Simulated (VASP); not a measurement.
# Ga2O3 (C2/m) in VASP: single point with r2SCAN

Aim: the single point of Ga2O3 with r2SCAN.

Program: VASP 6.6.1. These are calculated values, not measurements. Logs are shortened: lines on timing, memory, paths and dates and some standing lists are left out, and cuts for length are marked.

## 1. The cell of the first run

The structure is monoclinic, space group C2/m (No. 12). The conventional cell has a = 12.255 Å, b = 3.040 Å, c = 5.809 Å, α = 90.00°, β = 103.82°, γ = 90.00°. Ga (site symmetry m) has 4 O at 1.83 to 1.87 Å within 2.4 Å. Within 2.6 Å of Ga (site symmetry m) lie 6 O at 1.94 to 2.08 Å. Within 2.4 Å of O (site symmetry m) lie 3 Ga at 1.83 to 1.94 Å. Within 2.5 Å of O (site symmetry m) lie 4 Ga at 1.87 to 2.08 Å. O (site symmetry m) has 3 Ga at 1.84 to 1.94 Å within 2.4 Å.

## 2. Single point, r2SCAN

File POSCAR:

```
Ga2O3
1.0
    6.1277229278     -1.5198155994      0.0018776490
    6.1277229278      1.5198155994      0.0018776490
   -1.3889609882      0.0000000000      5.6402654905
Ga O
4 6
Direct
    0.0904652023      0.0904652023      0.7946077346
    0.9095347977      0.9095347977      0.2053922654
    0.6587867822      0.6587867822      0.3142891230
    0.3412132178      0.3412132178      0.6857108770
    0.1641660412      0.1641660412      0.1090807940
    0.8358339588      0.8358339588      0.8909192060
    0.1733518831      0.1733518831      0.5635267302
    0.8266481169      0.8266481169      0.4364732698
    0.4962990354      0.4962990354      0.2562464097
    0.5037009646      0.5037009646      0.7437535903
```

File INCAR.step1:

```
  ALGO = Normal
  EDIFF = 1E-4
  ENCUT = 520
  GGA = PE
  ISMEAR = 0
  LASPH = True
  LCHARG = False
  LREAL = False
  LUSENCCL = False
  LWAVE = True
  NBANDS = 55
  NELM = 100
  PREC = Accurate
  SIGMA = 0.01
```

File INCAR.step2:

```
  ALGO = Normal
  EDIFF = 1E-6
  ENCUT = 520
  ISIF = 2
  ISMEAR = 0
  ISTART = 1
  LASPH = True
  LCHARG = False
  LMIXTAU = True
  LREAL = False
  LUSENCCL = False
  LWAVE = False
  METAGGA = R2SCAN
  NBANDS = 55
  NELM = 100
  PREC = Accurate
  SIGMA = 0.01
```

File KPOINTS:

```
k-points
0
Gamma
  6 6 4
```

Potentials or basis: VASP PAW PBE potentials, release 64 (Ga_d, O).

Command:

```sh
$ cat potpaw_PBE.64/Ga_d/POTCAR potpaw_PBE.64/O/POTCAR > POTCAR
$ cp INCAR.step1 INCAR
$ mpirun -np 1 vasp_std > vasp.out
$ cp INCAR.step2 INCAR
$ mpirun -np 1 vasp_std > vasp.out
```

OUTCAR:

```text
EDIFF = 1E-6
   ENCUT = 520
   ISIF = 2
   ISMEAR = 0
   ISTART = 1
   LASPH = True
   LREAL = False
   METAGGA = R2SCAN
   NELM = 100
   PREC = Accurate

 ion  position               nearest neighbor table
   1  0.090  0.090  0.795-   5 1.83  10 1.84  10 1.84   7 1.87
   2  0.910  0.910  0.205-   6 1.83   9 1.84   9 1.84   8 1.87
   3  0.659  0.659  0.314-   9 1.94   5 1.94   5 1.94   8 2.01   7 2.08   7 2.08
   4  0.341  0.341  0.686-  10 1.94   6 1.94   6 1.94   7 2.01   8 2.08   8 2.08
   5  0.164  0.164  0.109-   1 1.83   3 1.94   3 1.94
   6  0.836  0.836  0.891-   2 1.83   4 1.94   4 1.94
   7  0.173  0.173  0.564-   1 1.87   4 2.01   3 2.08   3 2.08
   8  0.827  0.827  0.436-   2 1.87   3 2.01   4 2.08   4 2.08
   9  0.496  0.496  0.256-   2 1.84   2 1.84   3 1.94
  10  0.504  0.504  0.744-   1 1.84   1 1.84   4 1.94

  LATTYP: Found a base centered monoclinic cell.
 ALAT       =    12.2554464309
 B/A-ratio  =     0.2480228865
 C/A-ratio  =     0.4739745635
 COS(beta)  =    -0.2388169390

  Lattice vectors:

 A1 = (   6.1277229278,  -1.5198155994,   0.0018776490)
 A2 = (   6.1277229278,   1.5198155994,   0.0018776490)
 A3 = (  -1.3889609882,   0.0000000000,   5.6402654905)

Analysis of symmetry for initial positions (statically):
=====================================================================
 Subroutine PRICEL returns:
 Original cell was already a primitive cell.

 Routine SETGRP: Setting up the symmetry group for a
 base centered monoclinic supercell.

 Subroutine GETGRP returns: Found  4 space group operations
 (whereof  4 operations were pure point group operations)
 out of a pool of  4 trial point group operations.

The static configuration has the point symmetry C_2h.

Analysis of symmetry for dynamics (positions and initial velocities):
=====================================================================
 Subroutine PRICEL returns:
 Original cell was already a primitive cell.

 Routine SETGRP: Setting up the symmetry group for a
 base centered monoclinic supercell.

 Subroutine GETGRP returns: Found  4 space group operations
 (whereof  4 operations were pure point group operations)
 out of a pool of  4 trial point group operations.

The dynamic configuration has the point symmetry C_2h.

 Subroutine INISYM returns: Found  4 space group operations
 (whereof  4 operations are pure point group operations),
 and found     1 'primitive' translations

[... 117 lines left out ...]
   ISYM   =      2    0-nonsym 1-usesym 2-fastsym
   POTIM  = 0.5000    time-step for ionic-motion
   TEBEG  =    0.0;   TEEND  =   0.0 temperature during run
   PSTRESS=    0.0 pullay stress
   NELECT =      88.0000    total number of electrons
   NUPDOWN=      -1.0000    fix difference up-down
   EMIN   =  10.00;   EMAX   =-10.00  energy-range for DOS
   EFERMI =   0.00;   METHOD = LEGACY
   ISMEAR =     0;   SIGMA  =   0.01  broadening in eV -4-tet -1-fermi 0-gaus
   EFERMI_NEDOS =   21; number of points for ismear=-14 and -15
   IALGO  =     38    algorithm
   IMIX   =      4    mixing-type and parameters
     AMIX     =   0.40;   BMIX     =  1.00
     AMIX_MAG =   1.60;   BMIX_MAG =  1.00
  volume/ion in A,a.u.               =      10.51        70.90
  Fermi-wavevector in a.u.,A,eV,Ry     =   1.543186  2.916199 32.401228  2.381423
  Thomas-Fermi vector in A             =   2.648885
   LORBIT       =      0    0 simple, 1 ext, 2 COOP (PROOUT), +10 PAW based schemes
   METAGGA = R2SCAN    functional components
   LHFCALC =     F    Hartree Fock is set to
   AEXX    =    0.0000 exact exchange contribution
   IVDW    =     0    specifies the selected vdW correction
   LEPSILON=     F    determine dielectric tensor
   LRPA    =     F    only Hartree local field effects (RPA)
 non-spin polarized calculation
 Gauss-broadening in eV      SIGMA  =   0.01
  energy-cutoff  :      520.00
  volume of cell :      105.06
 maximum number of plane-waves:      2850
   NGX = 23   NGY = 23   NGZ = 21

 number of electron      88.0000018 magnetization

 Free energy of the ion-electron system (eV)
  ---------------------------------------------------
  ext. energy  EPLUGINS =         0.00000000
  ---------------------------------------------------
  free energy    TOTEN  =      -102.44137570 eV

  energy without entropy =     -102.44137570  energy(sigma->0) =     -102.44137570

 E-fermi :   3.4726     XC(G=0): -12.5124

 val. band max:        3.3902688003   @ k =   0.5000   0.5000   0.5000
 cond. band min:       6.4066910540   @ k =   0.0000   0.0000   0.0000
 fundamental gap:      3.0164222538
 Fermi energy:         3.4725778710

 k-point     1 :       0.0000    0.0000    0.0000
  band No.  band energies     occupation
      1     -16.4258      2.00000
      2     -15.2749      2.00000
      3     -15.2583      2.00000
      4     -15.1332      2.00000
      5     -14.6902      2.00000
      6     -14.6642      2.00000
[... 1381 lines left out ...]
     54      15.4048      0.00000
     55      16.1398      0.00000

 [... further k-points ...]

------------------------ aborting loop because EDIFF is reached ----------------------------------------

  FORCE on cell =-STRESS in cart. coord.  units (eV):
  Direction    XX          YY          ZZ          XY          YZ          ZX
  --------------------------------------------------------------------------------------
  -------------------------------------------------------------------------------------
  Total        1.1008325      1.3221995      1.1142849      0.0000000      0.0000000      0.0314366
  in kB       16.7872474     20.1630042     16.9923913      0.0000000      0.0000000      0.4793957
  external PRESSURE =      17.9808810 kB  Pullay stress =       0.0000000 kB

 VOLUME and BASIS-vectors are now :
 -----------------------------------------------------------------------------
  energy-cutoff  :      520.00
  volume of cell :      105.06
      direct lattice vectors                 reciprocal lattice vectors
     6.127722928 -1.519815599  0.001877649     0.081590222 -0.328987280  0.020092252
     6.127722928  1.519815599  0.001877649     0.081590222  0.328987280  0.020092252
    -1.388960988  0.000000000  5.640265491    -0.000054323  0.000000000  0.177283241

 POSITION                                       TOTAL-FORCE (eV/Angst)
 -----------------------------------------------------------------------------------
      0.00501      0.00000      4.48214         0.019354      0.000000      0.005261
     10.86147      0.00000      1.16188        -0.019354      0.000000     -0.005261
      7.63719      0.00000      1.77515        -0.022434      0.000000      0.053805
      3.22929      0.00000      3.86887         0.022434      0.000000     -0.053805
      1.86042      0.00000      0.61586         0.063256      0.000000      0.027500
      9.00607      0.00000      5.02816        -0.063256      0.000000     -0.027500
      1.34179      0.00000      3.17909         0.030707      0.000000     -0.057049
      9.52470      0.00000      2.46493        -0.030707      0.000000      0.057049
      5.72645      0.00000      1.44716         0.083046      0.000000      0.031924
      5.14004      0.00000      4.19686        -0.083046      0.000000     -0.031924
 -----------------------------------------------------------------------------------
    total drift:                               -0.000000     -0.000000      0.000000

  FREE ENERGIE OF THE ION-ELECTRON SYSTEM (eV)
  ---------------------------------------------------
  free  energy   TOTEN  =      -102.4413757021 eV

  energy  without entropy=     -102.4413757021  energy(sigma->0) =     -102.44137570
```

Wall time 8 min (1 × NVIDIA H100 80GB with 1 thread of AMD EPYC 7R13 (Zen 3), shared host); peak memory 1.4 GiB.

Results:

```
Free energy            : -102.4414 eV
Pressure               : 1.8 GPa
Largest force          : 0.089 eV/Å
Band gap on the k mesh : 3.02 eV (least direct gap 3.03 eV)
```

Forces in eV/Å, atoms in the order of the input:
```
Ga   0.019  0.000  0.005
Ga  -0.019  0.000 -0.005
Ga  -0.022  0.000  0.054
Ga   0.022  0.000 -0.054
O    0.063  0.000  0.028
O   -0.063  0.000 -0.028
O    0.031  0.000 -0.057
O   -0.031  0.000  0.057
O    0.083  0.000  0.032
O   -0.083  0.000 -0.032
```

Levels at points of the mesh, in eV from the valence-band top:
| k point | band 40 | band 41 | band 42 | band 43 | band 44 | band 45 | band 46 | band 47 | band 48 | band 49 |
| --- | --- | --- | --- | --- | --- | --- | --- | --- | --- | --- |
| (0.00, 0.00, 0.00) | -0.66 | -0.66 | -0.47 | -0.27 | -0.02 | 3.02 | 6.38 | 7.44 | 7.53 | 8.56 |
| (0.50, 0.00, 0.00) | -1.28 | -0.75 | -0.71 | -0.45 | -0.14 | 6.35 | 7.29 | 8.00 | 8.25 | 8.79 |
| (0.50, 0.50, 0.00) | -1.08 | -0.67 | -0.64 | -0.41 | -0.16 | 5.16 | 5.44 | 6.53 | 7.36 | 8.78 |
| (0.00, 0.00, 0.50) | -1.41 | -0.65 | -0.63 | -0.46 | -0.29 | 5.41 | 5.53 | 7.48 | 7.99 | 8.52 |
| (0.50, 0.00, 0.50) | -1.25 | -1.12 | -1.06 | -0.73 | -0.66 | 7.64 | 7.68 | 8.60 | 8.78 | 9.24 |
| (0.50, 0.50, 0.50) | -0.69 | -0.61 | -0.59 | -0.58 | 0.00 | 5.85 | 5.97 | 6.94 | 7.30 | 7.70 |

Caveat: the PAW data sets were made with another functional, which shifts forces and pressure a little. A k mesh can miss the band edges.
